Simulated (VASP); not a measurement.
# A VASP study of Sr2CuO3 (r2SCAN + rVV10): structure first, properties next, part 4 of 4

How well does r2SCAN + rVV10 reproduce what experiment finds for Sr2CuO3? The cell is relaxed first, and properties follow on it. The start is a cell from a database of measured crystal structures.

VASP 6.6.1; r2SCAN with rVV10, no spin polarisation; plane waves and PAW (Sr_sv, Cu, O).

Still holding for the runs below: This run has no spin polarisation, although Cu can carry a moment. Its electron count is odd, so without a moment it is a metal by construction. Oxides and halides of Cu are often magnetic insulators, and a metal at this level, without U or exact exchange, may be an artefact.

So far. Step 4 (Band structure (r2SCAN + rVV10)): There is no gap at this level. Step 4 (Band structure (r2SCAN + rVV10)): Of the bands kept, 1 crosses the Fermi level on this path. The relaxed cell has a, b, c = 3.495, 3.921, 12.606 Å (conventional setting).

### 5. Density of states (r2SCAN + rVV10)

Here the states are counted by energy and projected on the atoms. The mesh is finer than in the run before.

INCAR

```
SYSTEM = Sr2CuO3
PREC = Accurate
ENCUT = 520
EDIFF = 1E-06
NELM = 100
ISMEAR = -5
SIGMA = 0.05
LREAL = .FALSE.
ALGO = Normal
METAGGA = R2SCAN
LUSE_VDW = .TRUE.
IVDW_NL = 2
BPARAM = 11.95
CPARAM = 0.0093
LASPH = .TRUE.
NBANDS = 40
LORBIT = 11
LWAVE = .FALSE.
LCHARG = .FALSE.
KPAR = 4
NEDOS = 2001
```

POSCAR

```
Sr2CuO3
1.0
   -1.7475145689      1.9606738519      6.3028988651
    1.7475145689     -1.9606738519      6.3028988651
    1.7475145689      1.9606738519     -6.3028988651
Sr Cu O
2 1 3
Direct
    0.1468790849      0.6468790849      0.5000000000
    0.8531209151      0.3531209151      0.5000000000
    0.5000000000      0.0000000000      0.5000000000
    0.3456815665      0.8456815665      0.5000000000
    0.6543184335      0.1543184335      0.5000000000
    0.0000000000      0.0000000000      0.0000000000
```

KPOINTS

```
Automatic mesh
0
Gamma
13 13 13
0 0 0
```

PAW data sets: Sr_sv, Cu and O (PBE family, release 64).

Run with:

```sh
mpirun -np 4 vasp_std
```

What it wrote:

```text
[... set-up lines as in an earlier step ...]
 entering main loop
       N       E                     dE             d eps       ncg     rms          rms(c)
Total rVV10 correction in eV:      1.1322463    50.0463718
Total rVV10 correction in eV:      1.1322463    50.0463718
Total rVV10 correction in eV:      1.1322463    50.0463718
Total rVV10 correction in eV:      1.1322463    50.0463718
DAV:   1     0.389643043172E+03    0.38964E+03   -0.22664E+04 27872   0.140E+03
DAV:   2    -0.454204931987E+02   -0.43506E+03   -0.39013E+03 30232   0.371E+02
DAV:   3    -0.935194246344E+02   -0.48099E+02   -0.45871E+02 39224   0.116E+02
DAV:   4    -0.957464777971E+02   -0.22271E+01   -0.21569E+01 44584   0.211E+01
DAV:   5    -0.958169616955E+02   -0.70484E-01   -0.70307E-01 34960   0.317E+00    0.330E+01
Total rVV10 correction in eV:      1.1634454    50.0463721
Total rVV10 correction in eV:      1.1634454    50.0463721
Total rVV10 correction in eV:      1.1634454    50.0463721
Total rVV10 correction in eV:      1.1634454    50.0463721
DAV:   6    -0.800069176272E+02    0.15810E+02   -0.91022E+01 38168   0.131E+02    0.240E+01
Total rVV10 correction in eV:      1.1887300    50.0463726
Total rVV10 correction in eV:      1.1887300    50.0463726
Total rVV10 correction in eV:      1.1887300    50.0463726
Total rVV10 correction in eV:      1.1887300    50.0463726
DAV:   7    -0.715864940823E+02    0.84204E+01   -0.24544E+01 40336   0.713E+01    0.134E+01
Total rVV10 correction in eV:      1.2378630    50.0463725
Total rVV10 correction in eV:      1.2378630    50.0463725
Total rVV10 correction in eV:      1.2378630    50.0463725
Total rVV10 correction in eV:      1.2378630    50.0463725
DAV:   8    -0.723055426580E+02   -0.71905E+00   -0.64886E+00 38128   0.652E+01    0.765E+00
Total rVV10 correction in eV:      1.2420317    50.0463723
Total rVV10 correction in eV:      1.2420317    50.0463723
Total rVV10 correction in eV:      1.2420317    50.0463723
Total rVV10 correction in eV:      1.2420317    50.0463723
DAV:   9    -0.717188293765E+02    0.58671E+00   -0.45058E+00 36968   0.452E+01    0.318E+00
Total rVV10 correction in eV:      1.2450731    50.0463724
Total rVV10 correction in eV:      1.2450731    50.0463724
Total rVV10 correction in eV:      1.2450731    50.0463724
Total rVV10 correction in eV:      1.2450731    50.0463724
DAV:  10    -0.715866545094E+02    0.13217E+00   -0.60880E-01 43008   0.166E+01    0.953E-01
Total rVV10 correction in eV:      1.2471113    50.0463724
Total rVV10 correction in eV:      1.2471113    50.0463724
Total rVV10 correction in eV:      1.2471113    50.0463724
Total rVV10 correction in eV:      1.2471113    50.0463724
DAV:  11    -0.715911975913E+02   -0.45431E-02   -0.13920E-01 43368   0.419E+00    0.580E-01
Total rVV10 correction in eV:      1.2477991    50.0463724
Total rVV10 correction in eV:      1.2477991    50.0463724
Total rVV10 correction in eV:      1.2477991    50.0463724
Total rVV10 correction in eV:      1.2477991    50.0463724
DAV:  12    -0.715910130685E+02    0.18452E-03   -0.87471E-03 41728   0.103E+00    0.493E-01
Total rVV10 correction in eV:      1.2508193    50.0463724
Total rVV10 correction in eV:      1.2508193    50.0463724
Total rVV10 correction in eV:      1.2508193    50.0463724
Total rVV10 correction in eV:      1.2508193    50.0463724
DAV:  13    -0.715909405574E+02    0.72511E-04   -0.88368E-03 39032   0.998E-01    0.190E-01
Total rVV10 correction in eV:      1.2498940    50.0463724
Total rVV10 correction in eV:      1.2498940    50.0463724
Total rVV10 correction in eV:      1.2498940    50.0463724
Total rVV10 correction in eV:      1.2498940    50.0463724
DAV:  14    -0.715902552046E+02    0.68535E-03   -0.25362E-03 37952   0.434E-01    0.102E-01
Total rVV10 correction in eV:      1.2495498    50.0463724
Total rVV10 correction in eV:      1.2495498    50.0463724
Total rVV10 correction in eV:      1.2495498    50.0463724
Total rVV10 correction in eV:      1.2495498    50.0463724
DAV:  15    -0.715901725518E+02    0.82653E-04   -0.24797E-04 41048   0.518E-01    0.392E-02
Total rVV10 correction in eV:      1.2495385    50.0463724
Total rVV10 correction in eV:      1.2495385    50.0463724
Total rVV10 correction in eV:      1.2495385    50.0463724
Total rVV10 correction in eV:      1.2495385    50.0463724
DAV:  16    -0.715901769626E+02   -0.44108E-05   -0.87271E-05 37664   0.606E-02    0.141E-02
Total rVV10 correction in eV:      1.2495215    50.0463724
Total rVV10 correction in eV:      1.2495215    50.0463724
Total rVV10 correction in eV:      1.2495215    50.0463724
Total rVV10 correction in eV:      1.2495215    50.0463724
DAV:  17    -0.715901763287E+02    0.63386E-06   -0.47497E-06 38488   0.266E-02
Total rVV10 correction in eV:      1.2494565    50.0463724
Total rVV10 correction in eV:      1.2494565    50.0463724
Total rVV10 correction in eV:      1.2494565    50.0463724
Total rVV10 correction in eV:      1.2494565    50.0463724
Total rVV10 correction in eV:      1.2495293    50.0463724
Total rVV10 correction in eV:      1.2495293    50.0463724
Total rVV10 correction in eV:      1.2495293    50.0463724
Total rVV10 correction in eV:      1.2495293    50.0463724
   1 F= -.71590176E+02 E0= -.71590176E+02  d E =0.000000E+00
 -----------------------------------------------------------------------------
|                                                                             |
|           W    W    AA    RRRRR   N    N  II  N    N   GGGG   !!!           |
|           W    W   A  A   R    R  NN   N  II  NN   N  G    G  !!!           |
|           W    W  A    A  R    R  N N  N  II  N N  N  G       !!!           |
|           W WW W  AAAAAA  RRRRR   N  N N  II  N  N N  G  GGG   !            |
|           WW  WW  A    A  R   R   N   NN  II  N   NN  G    G                |
|           W    W  A    A  R    R  N    N  II  N    N   GGGG   !!!           |
|                                                                             |
|     Tetrahedron method does not include variations of the Fermi             |
|     occupations, so forces and stress will be inaccurate. We suggest        |
|     using a different smearing scheme ISMEAR = 1 or 2 for metals in         |
|     relaxations.                                                            |
|                                                                             |
 -----------------------------------------------------------------------------
```

Elapsed: 44 min, on 4 MPI ranks of Intel Xeon 6975P-C (Granite Rapids), shared host; peak memory 6.8 GiB; 2.6 h of CPU time.

OUTCAR, selected parts (step 5):

```text
   k-points           NKPTS =    343   k-points in BZ     NKDIM =    343   number of bands    NBANDS=     40

   NELECT =      49.0000    total number of electrons

 E-fermi :   3.8742

 k-point     1 :       0.0000    0.0000    0.0000
  band No.  band energies     occupation
    ...
     21       1.6929      2.00000
     22       1.8951      2.00000
     23       2.0300      2.00000
     24       2.2652      2.00000
     25       2.3434      2.00000
     26       5.7073      0.00000
     27       7.2037      0.00000
     28       8.0289      0.00000
     29       9.7223      0.00000
     30       9.7566      0.00000
    ...

  Total       -0.0096242     -0.0633988     -0.1116447      0.0000000      0.0000000      0.0000000
  in kB       -0.1785052     -1.1758851     -2.0707244      0.0000000      0.0000000      0.0000000
  external PRESSURE =      -1.1417049 kB  Pullay stress =       0.0000000 kB

 POSITION                                       TOTAL-FORCE (eV/Angst)
 -----------------------------------------------------------------------------------
      1.74751      0.00000      1.85153        -0.000000     -0.000000      0.008845
     -0.00000      1.96067      4.45137        -0.000000      0.000000     -0.008845
      0.00000      1.96067      0.00000         0.000000      0.000000      0.000000
      1.74751      0.00000      4.35759         0.000000      0.000000     -0.002487
     -0.00000      1.96067      1.94531        -0.000000     -0.000000      0.002487
      0.00000      0.00000      0.00000         0.000000      0.000000      0.000000
 -----------------------------------------------------------------------------------
    total drift:                                0.000000      0.000000     -0.000000

  FREE ENERGIE OF THE ION-ELECTRON SYSTEM (eV)
  ---------------------------------------------------
  free  energy   TOTEN  =       -71.5901763287 eV

  energy  without entropy=      -71.5901763287  energy(sigma->0) =      -71.59017633

[... 6 parts as in an earlier step ...]

[... 10 further parts left out ...]
```

With tetrahedra the forces and stress of a metal are not exact derivatives of the energy.

Numbers from this step:

```
irreducible k-points   : 343
free energy (TOTEN)    : -71.5902 eV
Fermi energy           : 3.874 eV
pressure               : -0.1142 GPa
DOS at the Fermi level : 0.7316 states/eV/cell
```

The density of states has structure finer than the step of the table below, so its rows give means over 0.5 eV, whole bins alone (the curve runs from -12.0 to 7.02 eV). Peaks (eV: height): total -5.07: 12.1, -4.00: 9.89, -2.19: 12.4, -1.86: 11.1; O p -5.07: 4.44, -3.67: 3.24, -2.28: 5.40, -1.86: 4.28; Cu d -5.07: 4.40, -4.00: 5.22, -3.51: 3.98, -1.86: 4.57; Sr d -2.28: 0.273, 4.63: 1, 5.45: 1.27; Cu p -4.91: 0.225, -3.67: 0.359, 3.07: 0.108.

States under -12.0 eV and over 7.0 eV are left out. The density of states by energy, zero at the Fermi level; means over each step; 7 of 9 lines; values in states/eV/cell:

```csv
energy (eV),total,O p,Cu d,Sr d,Cu p,Sr p,Cu s
-7.5,0,0,0,0,0,0,0
-7.0,0.121,0.0490,0.0214,0.00125,3.6e-4,7.6e-4,0.0188
-6.5,1.29,0.537,0.254,0.00953,0.0158,0.00539,0.172
-6.0,0.779,0.349,0.115,0.00698,0.0336,0.00434,0.0824
-5.5,1.39,0.586,0.267,0.0175,0.0505,0.0114,0.0666
-5.0,6.94,2.62,2.23,0.0989,0.148,0.0904,0.117
-4.5,4.88,1.68,1.66,0.0802,0.0690,0.0827,0.0168
-4.0,5.40,1.59,2.39,0.0697,0.0692,0.104,0.00702
-3.5,6.90,2.48,2.14,0.138,0.214,0.101,0.0734
-3.0,5.46,2.00,1.89,0.128,0.0373,0.0778,0.0367
-2.5,6.88,3.21,1.69,0.141,0.0382,0.100,0.0628
-2.0,9.40,3.83,3.51,0.171,0.0178,0.103,0.00424
-1.5,2.69,1.06,1.10,0.0276,0.00250,0.0321,0.0168
-1.0,0.775,0.172,0.439,0.00709,0.0106,0.00430,0.0315
-0.5,0.604,0.174,0.316,0.00590,0.0140,0.00345,0.00900
0.0,0.696,0.228,0.348,0.00768,0.0146,0.00430,0.00214
0.5,1.40,0.502,0.676,0.0179,0.0104,0.00882,0.00529
1.0,0.225,0.0836,0.107,0.00283,4.5e-4,0.00132,0.00135
1.5,0.245,0.0187,0.00484,0.0382,0.0338,0.00117,0
2.0,0.417,0.0384,0.0258,0.0571,0.0430,0.00232,0.00726
2.5,0.821,0.0978,0.0725,0.111,0.0549,0.00742,0.0254
3.0,1.38,0.218,0.118,0.163,0.0940,0.0164,0.0445
3.5,0.964,0.140,0.0647,0.149,0.0563,0.0128,0.0213
4.0,0.684,0.0768,0.0393,0.165,0.0105,0.00859,0.0134
4.5,2.13,0.208,0.0476,0.692,0.0146,0.0325,0.0148
5.0,2.56,0.258,0.0254,0.729,0.0202,0.0687,0.0155
5.5,3.80,0.435,0.0335,1.10,0.0333,0.117,0.0377
6.0,2.08,0.117,0.0226,0.878,0.0146,0.0346,0.0237
6.5,2.86,0.152,0.0282,1.21,0.0271,0.0461,0.0619
```

The finer mesh and the other smearing move the Fermi level by +0.12 eV from the 9×9×9 run, one measure of the sampling error in the zero of the bands above. Of the states within 0.3 eV of the Fermi level, the largest shares in the PAW spheres are Cu d 50 % and O p 33 %. The rest lies in smaller channels or between the spheres.

### 6. Optical spectrum (r2SCAN + rVV10)

LOPTICS sums transitions from filled to empty bands. NBANDS is raised for it.

Changes to INCAR since step 5:

```diff
@@ -5,3 +5,3 @@
 NELM = 100
-ISMEAR = -5
+ISMEAR = 0
 SIGMA = 0.05
@@ -15,3 +15,3 @@
 LASPH = .TRUE.
-NBANDS = 40
+NBANDS = 72
 LORBIT = 11
@@ -20,2 +20,4 @@
 KPAR = 4
-NEDOS = 2001
+LOPTICS = .TRUE.
+NEDOS = 1500
+CSHIFT = 0.1
```

POSCAR is that of step 5.

KPOINTS is that of step 5.

Run with:

```sh
mpirun -np 4 vasp_std
```

What it wrote:

```text
[... set-up lines as in an earlier step ...]
 entering main loop
       N       E                     dE             d eps       ncg     rms          rms(c)
Total rVV10 correction in eV:      1.1322463    50.0463718
Total rVV10 correction in eV:      1.1322463    50.0463718
Total rVV10 correction in eV:      1.1322463    50.0463718
Total rVV10 correction in eV:      1.1322463    50.0463718
DAV:   1     0.301949034738E+03    0.30195E+03   -0.20624E+04 58552   0.774E+02
DAV:   2    -0.567857388911E+02   -0.35873E+03   -0.32117E+03 54568   0.235E+02
DAV:   3    -0.942236882705E+02   -0.37438E+02   -0.33226E+02 65712   0.619E+01
DAV:   4    -0.957944436946E+02   -0.15708E+01   -0.14999E+01 76272   0.107E+01
DAV:   5    -0.958180927390E+02   -0.23649E-01   -0.23628E-01 58584   0.145E+00    0.330E+01
Total rVV10 correction in eV:      1.1637368    50.0463721
Total rVV10 correction in eV:      1.1637368    50.0463721
Total rVV10 correction in eV:      1.1637368    50.0463721
Total rVV10 correction in eV:      1.1637368    50.0463721
DAV:   6    -0.802793875026E+02    0.15539E+02   -0.41244E+01 73208   0.722E+01    0.249E+01
Total rVV10 correction in eV:      1.1869390    50.0463726
Total rVV10 correction in eV:      1.1869390    50.0463726
Total rVV10 correction in eV:      1.1869390    50.0463726
Total rVV10 correction in eV:      1.1869390    50.0463726
```

Run time: 24 min. Hardware: 4 MPI ranks.

The run was cut off at its time limit.

More ranks or a longer limit would be the way on.

### 7. Outcome

```json
{
 "relaxed volume": "14.40 Å³/atom",
 "relaxed conventional cell a, b, c": "3.495, 3.921, 12.606 Å",
 "space group after relaxing, within 0.02 Å": "Immm (No. 71)",
 "band gap": "none, a metal",
 "DOS at the Fermi level": "0.732 states/eV/cell"
}
```

**Reading.** With r2SCAN + rVV10, Sr2CuO3 relaxes to 14.40 Å³/atom in space group Immm (held by the symmetry of the run) and comes out as a metal. Against the listed cell the volume lies -0.1 % (a +0.3 %, b +0.2 %, c -0.6 %). Not obtained: optical spectrum (r2SCAN + rVV10), because the run hit its time limit. Band structure (r2SCAN + rVV10): Of the bands kept, 1 crosses the Fermi level on this path. Spin-orbit coupling is left out; it would split some degenerate bands. A metal found without U or exact exchange in such a compound may be an artefact of the functional and of the small cell. Magnetism was not tested. With an odd electron count and no spin the cell is a metal by construction. No search among competing phases was made, and a listed structure need not be the one stable at ambient conditions. All values are for a static lattice at zero temperature.

Computed beside measured:

| quantity | measured | r2SCAN with rVV10 |
| --- | --- | --- |
| lattice constant a (our axis c, matched by order of length) (Å) | 12.709 | 12.606 (-0.8 %) |
| lattice constant b (Å) | 3.914 | 3.921 (+0.2 %) |
| lattice constant c (our axis a, matched by order of length) (Å) | 3.499 | 3.495 (-0.1 %) |

Measured values from arxiv:1501.02334 (2015).

How well it matches: The lattice constant a is off by -0.8 %. The lattice constant b is off by +0.2 %. The lattice constant c is off by -0.1 %. The magnetic state of these runs (no moments) need not be that of the sample, so the match is not graded. Zero-point motion and thermal expansion are not in the computed lattice constants.

[Lines on the potential files, build, host, timing and source positions are cut from VASP's logs without a mark.]

[Logs are printed without paths, hosts, clocks, repeated set-up lines and the standing remarks that a program may print on its own settings, such as how far it seeks lower states.]

[Hosts, paths, dates, database ids (printed as entryN), source tags and the programs' standing remarks are cut or masked in the printed files.]

[A measured line is paired with the nearest computed mode of its activity, which favours agreement.]

[In band tables of VASP the shares of atoms and orbitals are scaled to a sum of 1 inside the atoms' spheres.]
